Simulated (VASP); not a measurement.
# ZnWO4 (P2/c) in VASP: single point with r2SCAN

Aim: the single point of ZnWO4 with r2SCAN.

All numbers are computed with VASP 6.6.1; they aren't measurements. Logs are shortened: lines on timing, memory, paths and dates and some standing lists are left out, and cuts for length are marked.

### 1 The cell of the first run

It takes space group P2/c (No. 13, monoclinic). The conventional cell has a = 4.611 Å, b = 5.646 Å, c = 4.847 Å, α = 90.00°, β = 90.56°, γ = 90.00°. Within 2.6 Å of Zn (site symmetry 2) lie 6 O at 2.00 to 2.16 Å. Within 2.4 Å of W (site symmetry 2) lie 6 O at 1.78 to 2.12 Å. O (site symmetry 1) has 2 W at 1.89 to 2.12 Å and 1 Zn at 2.00 Å and 1 O at 2.44 Å within 2.5 Å. O (site symmetry 1) has 1 W at 1.78 Å and 2 Zn at 2.03 to 2.16 Å within 2.4 Å.

### 2 Single point, r2SCAN

Contents of POSCAR:

```
ZnWO4
1.0
    4.6112055600      0.0000000000      0.0021910700
    0.0000000000      5.6463256400      0.0000000000
   -0.0497008600      0.0000000000      4.8470317100
Zn W O
2 2 8
Direct
    0.5000000000      0.6788354430      0.2500000000
    0.5000000000      0.3211645570      0.7500000000
    0.0000000000      0.1847009754      0.2500000000
    0.0000000000      0.8152990246      0.7500000000
    0.2205054573      0.1043051864      0.9357862969
    0.7794945427      0.1043051864      0.5642137031
    0.7794945427      0.8956948136      0.0642137031
    0.2205054573      0.8956948136      0.4357862969
    0.2569204226      0.3808655409      0.4050652400
    0.7430795774      0.3808655409      0.0949347600
    0.7430795774      0.6191344591      0.5949347600
    0.2569204226      0.6191344591      0.9050652400
```

Contents of INCAR.step1:

```
SYSTEM = ZnWO4
  PREC = Accurate
  ENCUT = 520
  ISMEAR = -1
  SIGMA = 0.02
  LREAL = .False.
  LASPH = .True.
  NELM = 100
  NBANDS = 62
  GGA = PE
  ALGO = Normal
  EDIFF = 1E-4
  LWAVE = .True.
  LCHARG = .False.
```

Contents of INCAR.step2:

```
SYSTEM = ZnWO4
  PREC = Accurate
  ENCUT = 520
  EDIFF = 1E-6
  ISMEAR = -1
  SIGMA = 0.02
  LREAL = .False.
  LASPH = .True.
  NELM = 100
  ALGO = Normal
  ISIF = 2
  LWAVE = .False.
  LCHARG = .False.
  METAGGA = R2SCAN
  LMIXTAU = .True.
  NBANDS = 62
  ISTART = 1
```

Contents of KPOINTS:

```
Automatic mesh
0
Gamma
  6 4 4
  0 0 0
```

Potentials or basis: VASP PAW PBE potentials, release 64 (Zn, W_sv, O).

Run with:

```console
> cat potpaw_PBE.64/Zn/POTCAR potpaw_PBE.64/W_sv/POTCAR potpaw_PBE.64/O/POTCAR > POTCAR
> cp INCAR.step1 INCAR
> mpirun -np 1 vasp_std > vasp.out
> cp INCAR.step2 INCAR
> mpirun -np 1 vasp_std > vasp.out
```

OUTCAR:

```text
SYSTEM = ZnWO4
   PREC = Accurate
   ENCUT = 520
   EDIFF = 1E-6
   ISMEAR = -1
   LREAL = .False.
   LASPH = .True.
   NELM = 100
   ISIF = 2
   METAGGA = R2SCAN
   ISTART = 1

 ion  position               nearest neighbor table
   1  0.500  0.679  0.250-   7 2.00   8 2.00  11 2.03  12 2.03   9 2.16  10 2.16
   2  0.500  0.321  0.750-   5 2.00   6 2.00   9 2.03  10 2.03  11 2.16  12 2.16
   3  0.000  0.185  0.250-   9 1.78  10 1.78   5 1.89   6 1.89   7 2.12   8 2.12   4 3.20   4 3.20

   4  0.000  0.815  0.750-  11 1.78  12 1.78   7 1.89   8 1.89   5 2.12   6 2.12   3 3.20   3 3.20

   5  0.221  0.104  0.936-   3 1.89   2 2.00   4 2.12
   6  0.779  0.104  0.564-   3 1.89   2 2.00   4 2.12
   7  0.779  0.896  0.064-   4 1.89   1 2.00   3 2.12
   8  0.221  0.896  0.436-   4 1.89   1 2.00   3 2.12
   9  0.257  0.381  0.405-   3 1.78   2 2.03   1 2.16
  10  0.743  0.381  0.095-   3 1.78   2 2.03   1 2.16
  11  0.743  0.619  0.595-   4 1.78   1 2.03   2 2.16
  12  0.257  0.619  0.905-   4 1.78   1 2.03   2 2.16

  LATTYP: Found a simple monoclinic cell.
 ALAT       =     4.6112060806
 B/A-ratio  =     1.2244791366
 C/A-ratio  =     1.0511971124
 COS(beta)  =    -0.0097781983

  Lattice vectors:

 A1 = (   4.6112055600,   0.0000000000,   0.0021910700)
 A2 = (   0.0000000000,   5.6463256400,   0.0000000000)
 A3 = (  -0.0497008600,   0.0000000000,   4.8470317100)

Analysis of symmetry for initial positions (statically):
=====================================================================
 Subroutine PRICEL returns:
 Original cell was already a primitive cell.

 Routine SETGRP: Setting up the symmetry group for a
 simple monoclinic supercell.

 Subroutine GETGRP returns: Found  4 space group operations
 (whereof  2 operations were pure point group operations)
 out of a pool of  4 trial point group operations.

The static configuration has the point symmetry S_2 .
 The point group associated with its full space group is C_2h.

Analysis of symmetry for dynamics (positions and initial velocities):
=====================================================================
 Subroutine PRICEL returns:
 Original cell was already a primitive cell.

 Routine SETGRP: Setting up the symmetry group for a
 simple monoclinic supercell.

 Subroutine GETGRP returns: Found  4 space group operations
 (whereof  2 operations were pure point group operations)
 out of a pool of  4 trial point group operations.

The dynamic configuration has the point symmetry S_2 .
 The point group associated with its full space group is C_2h.

 Subroutine INISYM returns: Found  4 space group operations
 (whereof  2 operations are pure point group operations),
 and found     1 'primitive' translations

----------------------------------------------------------------------------------------

                                     Primitive cell

  volume of cell :     126.1997

  direct lattice vectors                    reciprocal lattice vectors
     4.611205560  0.000000000  0.002191070     0.216861971  0.000000000  0.002223676
     0.000000000  5.646325640  0.000000000     0.000000000  0.177106328  0.000000000
    -0.049700860  0.000000000  4.847031710    -0.000098031  0.000000000  0.206310828

  length of vectors
     4.611206081  5.646325640  4.847286517     0.216873372  0.177106328  0.206310852

  position of ions in fractional coordinates (direct lattice)
     0.500000000  0.678835443  0.250000000
     0.500000000  0.321164557  0.750000000
     0.000000000  0.184700975  0.250000000
     0.000000000  0.815299025  0.750000000
     0.220505457  0.104305186  0.935786297
     0.779494543  0.104305186  0.564213703
     0.779494543  0.895694814  0.064213703
     0.220505457  0.895694814  0.435786297
     0.256920423  0.380865541  0.405065240
     0.743079577  0.380865541  0.094934760
     0.743079577  0.619134459  0.594934760
     0.256920423  0.619134459  0.905065240

  ion indices of the primitive-cell ions
   primitive index   ion index
                 1           1
                 2           2
                 3           3
                 4           4
                 5           5
                 6           6
                 7           7
                 8           8
                 9           9
                10          10
                11          11
                12          12

----------------------------------------------------------------------------------------

 KPOINTS: Automatic mesh

Automatic generation of k-mesh.
 Grid dimensions read from file:
 generate k-points for:    6    4    4

 Generating k-lattice:

  Cartesian coordinates                     Fractional coordinates (reciprocal lattice)
     0.036143662  0.000000000  0.000370613     0.166666667  0.000000000  0.000000000
     0.000000000  0.044276582  0.000000000     0.000000000  0.250000000  0.000000000
    -0.000024508  0.000000000  0.051577707     0.000000000  0.000000000  0.250000000

  Length of vectors
     0.036145562  0.044276582  0.051577713

  Shift w.r.t. Gamma in fractional coordinates (k-lattice)
     0.000000000  0.000000000  0.000000000

 Subroutine IBZKPT returns following result:
 ===========================================

 Found     42 irreducible k-points:

 Following reciprocal coordinates:
            Coordinates               Weight
  0.000000  0.000000  0.000000      1.000000
  0.166667  0.000000 -0.000000      2.000000
  0.333333  0.000000  0.000000      2.000000
  0.500000  0.000000 -0.000000      1.000000
  0.000000  0.250000  0.000000      2.000000
  0.166667  0.250000 -0.000000      4.000000
[... 16 lines left out ...]
 -0.333333  0.250000  0.250000      4.000000
 -0.166667  0.250000  0.250000      4.000000
 [... further k-points ...]
   k-points           NKPTS =     42   k-points in BZ     NKDIM =     42   number of bands    NBANDS=     62
   number of dos      NEDOS =    301   number of ions     NIONS =     12
   total plane-waves  NPLWV =  54432
   dimension x,y,z NGX =    36 NGY =   42 NGZ =   36
   dimension x,y,z NGXF=    72 NGYF=   84 NGZF=   72
   ions per type =               2   2   8
   NGX,Y,Z   is equivalent  to a cutoff of  12.98, 12.37, 12.35 a.u.
   NGXF,Y,Z  is equivalent  to a cutoff of  25.96, 24.73, 24.69 a.u.
 SYSTEM =  ZnWO4
   PREC   = accura    normal or accurate (medium, high low for compatibility)
   ISTART =      1    job   : 0-new  1-cont  2-samecut
   ICHARG =      0    charge: 1-file 2-atom 10-const
   ISPIN  =      1    spin polarized calculation?
   LNONCOLLINEAR =      F non collinear calculations
   LSORBIT =      F    spin-orbit coupling
   LASPH  =      T    aspherical Exc in radial PAW
   ENCUT  =  520.0 eV  38.22 Ry    6.18 a.u.   8.57 10.50  9.01*2*pi/ulx,y,z
   NELM   =    100;   NELMIN=  2; NELMDL=  0     # of ELM steps
   EDIFF  = 0.1E-05   stopping-criterion for ELM
   LREAL  =      F    real-space projection
   EDIFFG = 0.1E-04   stopping-criterion for IOM
   NSW    =      0    number of steps for IOM
   IBRION =     -1    ionic relax: 0-MD 1-quasi-New 2-CG
   NFREE  =      0    steps in history (QN), initial steepest desc. (CG)
   ISIF   =      2    stress and relaxation
   ISYM   =      2    0-nonsym 1-usesym 2-fastsym
   POTIM  = 0.5000    time-step for ionic-motion
   TEBEG  =    0.0;   TEEND  =   0.0 temperature during run
   PSTRESS=    0.0 pullay stress
   NELECT =     100.0000    total number of electrons
   NUPDOWN=      -1.0000    fix difference up-down
   EMIN   =  10.00;   EMAX   =-10.00  energy-range for DOS
   EFERMI =   0.00;   METHOD = LEGACY
   ISMEAR =    -1;   SIGMA  =   0.02  broadening in eV -4-tet -1-fermi 0-gaus
   EFERMI_NEDOS =   21; number of points for ismear=-14 and -15
   IALGO  =     38    algorithm
   IMIX   =      4    mixing-type and parameters
     AMIX     =   0.40;   BMIX     =  1.00
     AMIX_MAG =   1.60;   BMIX_MAG =  1.00
  volume/ion in A,a.u.               =      10.52        70.97
  Fermi-wavevector in a.u.,A,eV,Ry     =   1.514917  2.862777 31.224991  2.294972
  Thomas-Fermi vector in A             =   2.624510
   LORBIT       =      0    0 simple, 1 ext, 2 COOP (PROOUT), +10 PAW based schemes
   METAGGA = R2SCAN    functional components
   LHFCALC =     F    Hartree Fock is set to
   AEXX    =    0.0000 exact exchange contribution
   IVDW    =     0    specifies the selected vdW correction
   LEPSILON=     F    determine dielectric tensor
   LRPA    =     F    only Hartree local field effects (RPA)
 non-spin polarized calculation
  energy-cutoff  :      520.00
  volume of cell :      126.20
 maximum number of plane-waves:      3420
 NGX is ok and might be reduce to    36
   NGX = 17   NGY = 21   NGZ = 19

 number of electron     100.0000012 magnetization

 Free energy of the ion-electron system (eV)
  ---------------------------------------------------
  ext. energy  EPLUGINS =         0.00000000
  ---------------------------------------------------
  free energy    TOTEN  =      -193.55517684 eV

  energy without entropy =     -193.55517684  energy(sigma->0) =     -193.55517684

 E-fermi :   3.4134     XC(G=0): -12.4449

 val. band max:        2.9846484379   @ k =   0.0000   0.2500   0.2500
 cond. band min:       6.2504881276   @ k =   0.0000   0.5000   0.0000
 fundamental gap:      3.2658396897
 Fermi energy:         3.4133887075

 k-point     1 :       0.0000    0.0000    0.0000
  band No.  band energies     occupation
      1     -73.2511      2.00000
      2     -73.2415      2.00000
      3     -36.9748      2.00000
      4     -36.9341      2.00000
      5     -36.9070      2.00000
      6     -36.8236      2.00000
[... 54 lines left out ...]
     61      12.0746      0.00000
     62      13.6123      0.00000

 k-point     2 :       0.1667    0.0000   -0.0000
  band No.  band energies     occupation
      1     -73.2511      2.00000
      2     -73.2415      2.00000
      3     -36.9748      2.00000
      4     -36.9340      2.00000
      5     -36.9076      2.00000
      6     -36.8241      2.00000
[... 1429 lines left out ...]
      6     -36.8526      2.00000
[... 54 lines left out ...]
     61      12.4972      0.00000
     62      13.2424      0.00000

 [... further k-points ...]

------------------------ aborting loop because EDIFF is reached ----------------------------------------

  FORCE on cell =-STRESS in cart. coord.  units (eV):
  Direction    XX          YY          ZZ          XY          YZ          ZX
  --------------------------------------------------------------------------------------
  -------------------------------------------------------------------------------------
  Total        8.2937775      7.5243538      8.9452135      0.0000000      0.0000000      0.4470272
  in kB      105.2942319     95.5259591    113.5645827      0.0000000      0.0000000      5.6752657
  external PRESSURE =     104.7949246 kB  Pullay stress =       0.0000000 kB

 VOLUME and BASIS-vectors are now :
 -----------------------------------------------------------------------------
  energy-cutoff  :      520.00
  volume of cell :      126.20
      direct lattice vectors                 reciprocal lattice vectors
     4.611205560  0.000000000  0.002191070     0.216861971  0.000000000  0.002223676
     0.000000000  5.646325640  0.000000000     0.000000000  0.177106328  0.000000000
    -0.049700860  0.000000000  4.847031710    -0.000098031  0.000000000  0.206310828

 POSITION                                       TOTAL-FORCE (eV/Angst)
 -----------------------------------------------------------------------------------
      2.29318      3.83293      1.21285         0.000000     -0.006450      0.000000
      2.26833      1.81340      3.63637         0.000000      0.006450      0.000000
     -0.01243      1.04288      1.21176         0.000000     -0.379052      0.000000
     -0.03728      4.60344      3.63527         0.000000      0.379052      0.000000
      0.97029      0.58894      4.53627         0.176325     -0.013196     -0.194091
      3.56637      0.58894      2.73647        -0.176325     -0.013196      0.194091
      3.59122      5.05738      0.31295        -0.176325      0.013196      0.194091
      0.99514      5.05738      2.11275         0.176325      0.013196     -0.194091
      1.16458      2.15049      1.96393         0.289356      0.296528      0.181396
      3.42177      2.15049      0.46178        -0.289356      0.296528     -0.181396
      3.39692      3.49583      2.88530        -0.289356     -0.296528     -0.181396
      1.13973      3.49583      4.38744         0.289356     -0.296528      0.181396
 -----------------------------------------------------------------------------------
    total drift:                                0.000000      0.000000     -0.000000

  FREE ENERGIE OF THE ION-ELECTRON SYSTEM (eV)
  ---------------------------------------------------
  free  energy   TOTEN  =      -193.5551768425 eV

  energy  without entropy=     -193.5551768424  energy(sigma->0) =     -193.55517684
```

Wall time 6.6 min (1 thread of Intel Xeon 6975P-C (Granite Rapids), shared host); peak memory 0.41 GiB.

Results:

```yaml
Free_energy: -193.5552 eV
Pressure: 10.5 GPa
Largest_force: 0.452 eV/Å
Band_gap_on_the_k_mesh: 3.27 eV (least direct gap 3.33 eV)
```

Forces in eV/Å, atoms in the order of the input:
```
Zn   0.000 -0.006  0.000
Zn   0.000  0.006  0.000
W    0.000 -0.379  0.000
W    0.000  0.379  0.000
O    0.176 -0.013 -0.194
O   -0.176 -0.013  0.194
O   -0.176  0.013  0.194
O    0.176  0.013 -0.194
O    0.289  0.297  0.181
O   -0.289  0.297 -0.181
O   -0.289 -0.297 -0.181
O    0.289 -0.297  0.181
```

Stress tensor (GPa, compression positive):
```
10.53  0.00  0.57
 0.00  9.55  0.00
 0.57  0.00 11.36
```

Levels at points of the mesh, in eV from the valence-band top:
```csv
k point,band 48,band 49,band 50,band 51,band 52,band 53
"(0.00, 0.00, 0.00)",-0.51,-0.44,-0.28,3.65,4.20,4.21
"(0.50, 0.00, 0.00)",-0.31,-0.28,-0.26,3.90,3.95,4.01
"(0.00, 0.50, 0.00)",-0.72,-0.49,-0.06,3.27,4.15,4.35
"(0.50, 0.50, 0.00)",-0.71,-0.60,-0.41,3.79,4.17,4.18
"(0.00, 0.00, 0.50)",-0.66,-0.10,-0.10,3.86,3.86,4.18
"(0.50, 0.00, 0.50)",-0.48,-0.33,-0.33,4.07,4.07,4.36
"(0.00, 0.50, 0.50)",-0.67,-0.30,-0.30,3.85,3.85,4.35
"(0.50, 0.50, 0.50)",-0.98,-0.49,-0.49,4.07,4.07,4.34
```

Caveat: the cell stands under pressure; the PAW data sets were made with another functional, which shifts forces and pressure a little; spin-orbit coupling is left out, which moves the levels of the heavy elements.
